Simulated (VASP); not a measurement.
Crystal: LiRh.

```
CELL_PARAMETERS angstrom
2.65230 0.00000 0.00000
-1.32615 2.29696 0.00000
0.00000 0.00000 4.32660
ATOMIC_POSITIONS crystal
Rh 0.66667 0.33333 0.00000
Li 0.00000 0.00000 0.50000
```

The cell comes from a database or a generator and needn't be the stable form of this composition.

| Property | Result |
| --- | --- |
| Program | VASP 6.6.1 |
| Task | relaxation of cell and atoms |
| Functional | r2SCAN |
| Dispersion | D3(BJ) |
| Potentials or basis | VASP PAW PBE potentials, release 64 (Rh_pv, Li_sv) |
| Cutoff | 600 eV |
| k mesh | 11 × 11 × 6 |
| Occupations | fermi-dirac, width 0.05 eV |
| Spin | no spin polarisation |

At the start: pressure -3.3 GPa; volume 13.18 Å³/atom.

How do energy, volume and symmetry change on relaxing?

Over 6 steps the energy falls by 3.7 meV/atom and the volume is 12.81 Å³/atom (-2.8 %); space group P-6m2 (No. 187, to 0.05 Å).

The path:
```csv
step,energy change (eV),largest force (eV/Å),pressure (GPa),volume (Å³)
1,0.0000,0.0000,-3.34,26.36
2,-0.0042,0.0000,2.11,25.33
3,-0.0069,0.0000,-0.15,25.72
4,-0.0069,0.0000,-0.08,25.70
5,-0.0075,0.0000,-0.03,25.64
6,-0.0075,0.0000,0.02,25.61
```

Final structure:
```yaml
crystal:
  lattice:
    - [2.63235, 0.00000, 0.00000]
    - [-1.31618, 2.27968, 0.00000]
    - [0.00000, 0.00000, 4.26806]
  atoms:
    - { symbol: Rh, position: [0.66667, 0.33333, 0.00000] }
    - { symbol: Li, position: [0.00000, 0.00000, 0.50000] }
```

Caveat: the cutoff is under 1.25 times the usual one of these potentials, so pressure, stress and relaxed cells hold a basis-set (Pulay) error; the PAW data sets were made with another functional, which shifts forces and pressure a little; pairwise dispersion overbinds metals, which lowers pressure and volume.

Timing: the r2SCAN+D3(BJ) cell relaxation behind this (2 atoms in its input) took 4.9 min of wall time on one MPI rank of Intel Xeon Platinum 8488C (Sapphire Rapids). Launch command: `mpirun -np 1 vasp_std > vasp.out`. The host was shared with other jobs, which can slow a run.
